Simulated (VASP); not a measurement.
# SiO2 (Quartz) (P3_121) in VASP: single point with PBE

Aim: the single point of SiO2 (Quartz) with PBE.

All numbers are computed with VASP 6.6.1; they aren't measurements. Logs are shortened: lines on timing, memory, paths and dates and some standing lists are left out, and cuts for length are marked.

### Step 1. The cell of the first run

The structure is trigonal, space group P3_121 (No. 152). The conventional cell has a = 4.916 Å, b = 4.916 Å, c = 5.409 Å, α = 90.00°, β = 90.00°, γ = 120.00°. Si (site symmetry 2) has 4 O at 1.61 Å within 2.1 Å. O (site symmetry 1) has 2 Si at 1.61 Å within 2.1 Å.

### Step 2. Single point, PBE

Contents of INCAR:

```
SYSTEM = SiO2
  PREC = Accurate
  ENCUT = 520
  EDIFF = 1E-7
  ISMEAR = 0
  SIGMA = 0.01
  LREAL = .FALSE.
  LASPH = .TRUE.
  NELM = 80
  ALGO = Normal
  ISIF = 2
  LWAVE = .FALSE.
  LCHARG = .FALSE.
  GGA = PE
  NBANDS = 34
  LUSENCCL = .FALSE.
```

Contents of KPOINTS:

```
regular mesh
0
G
  6 6 4
  0 0 0
```

Contents of POSCAR:

```
SiO2
1.0
    4.9158000000      0.0000000000      0.0000000000
   -2.4579000000      4.2572076799      0.0000000000
    0.0000000000      0.0000000000      5.4091000000
Si O
3 6
Direct
    0.5303000000      0.0000000000      0.3333333333
    0.0000000000      0.5303000000      0.6666666667
    0.4697000000      0.4697000000      0.0000000000
    0.1462000000      0.4142000000      0.8810000000
    0.5858000000      0.7320000000      0.2143333333
    0.2680000000      0.8538000000      0.5476666667
    0.4142000000      0.1462000000      0.1190000000
    0.7320000000      0.5858000000      0.7856666667
    0.8538000000      0.2680000000      0.4523333333
```

Potentials or basis: VASP PAW PBE potentials, release 64 (Si, O).

The run is started by

```bash
$ cat potpaw_PBE.64/Si/POTCAR potpaw_PBE.64/O/POTCAR > POTCAR
$ mpirun -np 1 vasp_std > vasp.out
```

OUTCAR:

```text
SYSTEM = SiO2
   PREC = Accurate
   ENCUT = 520
   EDIFF = 1E-7
   ISMEAR = 0
   LREAL = .FALSE.
   LASPH = .TRUE.
   NELM = 80
   ISIF = 2
   GGA = PE

 ion  position               nearest neighbor table
   1  0.530  0.000  0.333-   5 1.61   9 1.61   7 1.61   6 1.61   3 3.06   3 3.06   2 3.06   2 3.06

   2  0.000  0.530  0.667-   6 1.61   8 1.61   4 1.61   9 1.61   3 3.06   3 3.06   1 3.06   1 3.06

   3  0.470  0.470  0.000-   7 1.61   4 1.61   5 1.61   8 1.61   1 3.06   1 3.06   2 3.06   2 3.06

   4  0.146  0.414  0.881-   3 1.61   2 1.61
   5  0.586  0.732  0.214-   1 1.61   3 1.61
   6  0.268  0.854  0.548-   2 1.61   1 1.61
   7  0.414  0.146  0.119-   3 1.61   1 1.61
   8  0.732  0.586  0.786-   2 1.61   3 1.61
   9  0.854  0.268  0.452-   1 1.61   2 1.61

  LATTYP: Found a hexagonal cell.
 ALAT       =     4.9158000000
 C/A-ratio  =     1.1003498922

  Lattice vectors:

 A1 = (   4.9158000000,   0.0000000000,   0.0000000000)
 A2 = (  -2.4579000000,   4.2572076799,   0.0000000000)
 A3 = (   0.0000000000,   0.0000000000,   5.4091000000)

Analysis of symmetry for initial positions (statically):
=====================================================================
 Subroutine PRICEL returns:
 Original cell was already a primitive cell.

 Routine SETGRP: Setting up the symmetry group for a
 hexagonal supercell.

 Subroutine GETGRP returns: Found  6 space group operations
 (whereof  2 operations were pure point group operations)
 out of a pool of 24 trial point group operations.

The static configuration has the point symmetry C_2 .
 The point group associated with its full space group is D_3 .

Analysis of symmetry for dynamics (positions and initial velocities):
=====================================================================
 Subroutine PRICEL returns:
 Original cell was already a primitive cell.

 Routine SETGRP: Setting up the symmetry group for a
 hexagonal supercell.

 Subroutine GETGRP returns: Found  6 space group operations
 (whereof  2 operations were pure point group operations)
 out of a pool of 24 trial point group operations.

The dynamic configuration has the point symmetry C_2 .
 The point group associated with its full space group is D_3 .

 Subroutine INISYM returns: Found  6 space group operations
 (whereof  2 operations are pure point group operations),
 and found     1 'primitive' translations

----------------------------------------------------------------------------------------

                                     Primitive cell

  volume of cell :     113.1994

  direct lattice vectors                    reciprocal lattice vectors
     4.915800000  0.000000000  0.000000000     0.203425689  0.117447876 -0.000000000
    -2.457900000  4.257207680  0.000000000     0.000000000  0.234895752  0.000000000
     0.000000000  0.000000000  5.409100000     0.000000000 -0.000000000  0.184873639

  length of vectors
     4.915800000  4.915800000  5.409100000     0.234895752  0.234895752  0.184873639

  position of ions in fractional coordinates (direct lattice)
     0.530300000  0.000000000  0.333333333
     1.000000000  0.530300000  0.666666667
     0.469700000  0.469700000  0.000000000
     0.146200000  0.414200000  0.881000000
     0.585800000  0.732000000  0.214333333
     0.268000000  0.853800000  0.547666667
     0.414200000  0.146200000  0.119000000
     0.732000000  0.585800000  0.785666667
     0.853800000  0.268000000  0.452333333

  ion indices of the primitive-cell ions
   primitive index   ion index
                 1           1
                 2           2
                 3           3
                 4           4
                 5           5
                 6           6
                 7           7
                 8           8
                 9           9

----------------------------------------------------------------------------------------

 KPOINTS: regular mesh

Automatic generation of k-mesh.
 Grid dimensions read from file:
 generate k-points for:    6    6    4

 Generating k-lattice:

  Cartesian coordinates                     Fractional coordinates (reciprocal lattice)
     0.033904281  0.019574646 -0.000000000     0.166666667  0.000000000  0.000000000
     0.000000000  0.039149292  0.000000000     0.000000000  0.166666667  0.000000000
     0.000000000 -0.000000000  0.046218410     0.000000000  0.000000000  0.250000000

  Length of vectors
     0.039149292  0.039149292  0.046218410

  Shift w.r.t. Gamma in fractional coordinates (k-lattice)
     0.000000000  0.000000000  0.000000000

 Subroutine IBZKPT returns following result:
 ===========================================

 Found     24 irreducible k-points:

 Following reciprocal coordinates:
            Coordinates               Weight
  0.000000  0.000000  0.000000      1.000000
  0.166667  0.000000  0.000000      6.000000
  0.333333  0.000000  0.000000      6.000000
  0.500000  0.000000  0.000000      3.000000
  0.166667  0.166667  0.000000      6.000000
  0.333333  0.166667  0.000000     12.000000
[... 16 lines left out ...]
  0.333333  0.166667  0.500000     12.000000
  0.333333  0.333333  0.500000      2.000000
   k-points           NKPTS =     24   k-points in BZ     NKDIM =     24   number of bands    NBANDS=     34
   number of dos      NEDOS =    301   number of ions     NIONS =      9
   total plane-waves  NPLWV =  64000
   dimension x,y,z NGX =    40 NGY =   40 NGZ =   40
   dimension x,y,z NGXF=    80 NGYF=   80 NGZF=   80
   ions per type =               3   6
   NGX,Y,Z   is equivalent  to a cutoff of  13.53, 13.53, 12.29 a.u.
   NGXF,Y,Z  is equivalent  to a cutoff of  27.05, 27.05, 24.59 a.u.
 SYSTEM =  SiO2
   PREC   = accura    normal or accurate (medium, high low for compatibility)
   ISTART =      0    job   : 0-new  1-cont  2-samecut
   ICHARG =      2    charge: 1-file 2-atom 10-const
   ISPIN  =      1    spin polarized calculation?
   LNONCOLLINEAR =      F non collinear calculations
   LSORBIT =      F    spin-orbit coupling
   LASPH  =      T    aspherical Exc in radial PAW
   ENCUT  =  520.0 eV  38.22 Ry    6.18 a.u.   9.14  9.14 10.06*2*pi/ulx,y,z
   NELM   =     80;   NELMIN=  2; NELMDL= -5     # of ELM steps
   EDIFF  = 0.1E-06   stopping-criterion for ELM
   LREAL  =      F    real-space projection
   EDIFFG = 0.1E-05   stopping-criterion for IOM
   NSW    =      0    number of steps for IOM
   IBRION =     -1    ionic relax: 0-MD 1-quasi-New 2-CG
   NFREE  =      0    steps in history (QN), initial steepest desc. (CG)
   ISIF   =      2    stress and relaxation
   ISYM   =      2    0-nonsym 1-usesym 2-fastsym
   POTIM  = 0.5000    time-step for ionic-motion
   TEBEG  =    0.0;   TEEND  =   0.0 temperature during run
   PSTRESS=    0.0 pullay stress
   NELECT =      48.0000    total number of electrons
   NUPDOWN=      -1.0000    fix difference up-down
   EMIN   =  10.00;   EMAX   =-10.00  energy-range for DOS
   EFERMI =   0.00;   METHOD = LEGACY
   ISMEAR =     0;   SIGMA  =   0.01  broadening in eV -4-tet -1-fermi 0-gaus
   EFERMI_NEDOS =   21; number of points for ismear=-14 and -15
   IALGO  =     38    algorithm
   IMIX   =      4    mixing-type and parameters
     AMIX     =   0.40;   BMIX     =  1.00
     AMIX_MAG =   1.60;   BMIX_MAG =  1.00
  volume/ion in A,a.u.               =      12.58        84.88
  Fermi-wavevector in a.u.,A,eV,Ry     =   1.229912  2.324196 20.581295  1.512683
  Thomas-Fermi vector in A             =   2.364781
   LORBIT       =      0    0 simple, 1 ext, 2 COOP (PROOUT), +10 PAW based schemes
   GGA     = PE    functional components
   LHFCALC =     F    Hartree Fock is set to
   AEXX    =    0.0000 exact exchange contribution
   IVDW    =     0    specifies the selected vdW correction
   LEPSILON=     F    determine dielectric tensor
   LRPA    =     F    only Hartree local field effects (RPA)
 non-spin polarized calculation
 Gauss-broadening in eV      SIGMA  =   0.01
  energy-cutoff  :      520.00
  volume of cell :      113.20
 maximum number of plane-waves:      3072
 NGX is ok and might be reduce to    40
   NGX = 19   NGY = 19   NGZ = 21

 number of electron      48.0000001 magnetization

 Free energy of the ion-electron system (eV)
  ---------------------------------------------------
  ext. energy  EPLUGINS =         0.00000000
  ---------------------------------------------------
  free energy    TOTEN  =       -71.02851291 eV

  energy without entropy =      -71.02851291  energy(sigma->0) =      -71.02851291

 E-fermi :   1.2351     XC(G=0):  -9.2003

 val. band max:        1.0907035302   @ k =   0.3333   0.3333   0.0000
 cond. band min:       7.0883167206   @ k =   0.0000   0.0000   0.0000
 fundamental gap:      5.9976131904
 Fermi energy:         1.2351062383

 k-point     1 :       0.0000    0.0000    0.0000
  band No.  band energies     occupation
      1     -18.3582      2.00000
      2     -16.8287      2.00000
      3     -16.8287      2.00000
      4     -16.1879      2.00000
      5     -16.1475      2.00000
      6     -16.1475      2.00000
[... 26 lines left out ...]
     33      13.7946      0.00000
     34      13.7948      0.00000

 k-point     2 :       0.1667    0.0000    0.0000
  band No.  band energies     occupation
      1     -18.2768      2.00000
      2     -16.9213      2.00000
      3     -16.8164      2.00000
      4     -16.2112      2.00000
      5     -16.1646      2.00000
      6     -16.1523      2.00000
[... 26 lines left out ...]
     33      13.5666      0.00000
     34      13.6746      0.00000
[... 775 lines left out ...]
     33      12.4762      0.00000
     34      13.0081      0.00000

 k-point    24 :       0.3333    0.3333    0.5000
  band No.  band energies     occupation
      1     -17.7720      2.00000
      2     -17.1391      2.00000
      3     -17.1391      2.00000
      4     -16.2737      2.00000
      5     -16.2025      2.00000
      6     -16.2025      2.00000
[... 26 lines left out ...]
     33      12.8364      0.00000
     34      12.8467      0.00000

------------------------ aborting loop because EDIFF is reached ----------------------------------------

  FORCE on cell =-STRESS in cart. coord.  units (eV):
  Direction    XX          YY          ZZ          XY          YZ          ZX
  --------------------------------------------------------------------------------------
  -------------------------------------------------------------------------------------
  Total        5.1317141      5.1317141      5.2022824      0.0000000     -0.0000000     -0.0000000
  in kB       72.6321638     72.6321638     73.6309579      0.0000000     -0.0000000     -0.0000000
  external PRESSURE =      72.9650952 kB  Pullay stress =       0.0000000 kB

 VOLUME and BASIS-vectors are now :
 -----------------------------------------------------------------------------
  energy-cutoff  :      520.00
  volume of cell :      113.20
      direct lattice vectors                 reciprocal lattice vectors
     4.915800000  0.000000000  0.000000000     0.203425689  0.117447876 -0.000000000
    -2.457900000  4.257207680  0.000000000     0.000000000  0.234895752  0.000000000
     0.000000000  0.000000000  5.409100000     0.000000000 -0.000000000  0.184873639

 POSITION                                       TOTAL-FORCE (eV/Angst)
 -----------------------------------------------------------------------------------
      2.60685      0.00000      1.80303        -0.006202      0.000000     -0.000000
     -1.30342      2.25760      3.60607         0.003101     -0.005371      0.000000
      1.15448      1.99961      0.00000         0.003101      0.005371      0.000000
     -0.29937      1.76334      4.76542        -0.157782     -0.302813      0.175202
      1.08049      3.11628      1.15935         0.341135      0.014763      0.175202
     -0.78112      3.63480      2.96238        -0.183353      0.288050      0.175202
      1.67678      0.62240      0.64368        -0.183353     -0.288050     -0.175202
      2.15853      2.49387      4.24975        -0.157782      0.302813     -0.175202
      3.53839      1.14093      2.44672         0.341135     -0.014763     -0.175202
 -----------------------------------------------------------------------------------
    total drift:                               -0.000002     -0.000004     -0.000000

  FREE ENERGIE OF THE ION-ELECTRON SYSTEM (eV)
  ---------------------------------------------------
  free  energy   TOTEN  =       -71.0285129089 eV

  energy  without entropy=      -71.0285129089  energy(sigma->0) =      -71.02851291
```

It took 33 s on 1 × NVIDIA H100 80GB with 1 thread of Intel Xeon Platinum 8481C at 2.70GHz (Sapphire Rapids), shared host; peak memory 1.2 GiB.

Results:

* Free energy: -71.0285 eV
* Pressure: 7.3 GPa
* Largest force: 0.384 eV/Å
* Band gap on the k mesh: 6.00 eV, indirect (least direct gap 6.31 eV)

Forces on the atoms (eV/Å):
```
Si  -0.006  0.000  0.000
Si   0.003 -0.005  0.000
Si   0.003  0.005  0.000
O   -0.158 -0.303  0.175
O    0.341  0.015  0.175
O   -0.183  0.288  0.175
O   -0.183 -0.288 -0.175
O   -0.158  0.303 -0.175
O    0.341 -0.015 -0.175
```

Stress tensor (GPa, compression positive):
```
7.26 0.00 0.00
0.00 7.26 0.00
0.00 0.00 7.36
```

A k mesh can miss the band edges. A hybrid or GW would open this gap; PBE tends to underestimate it.
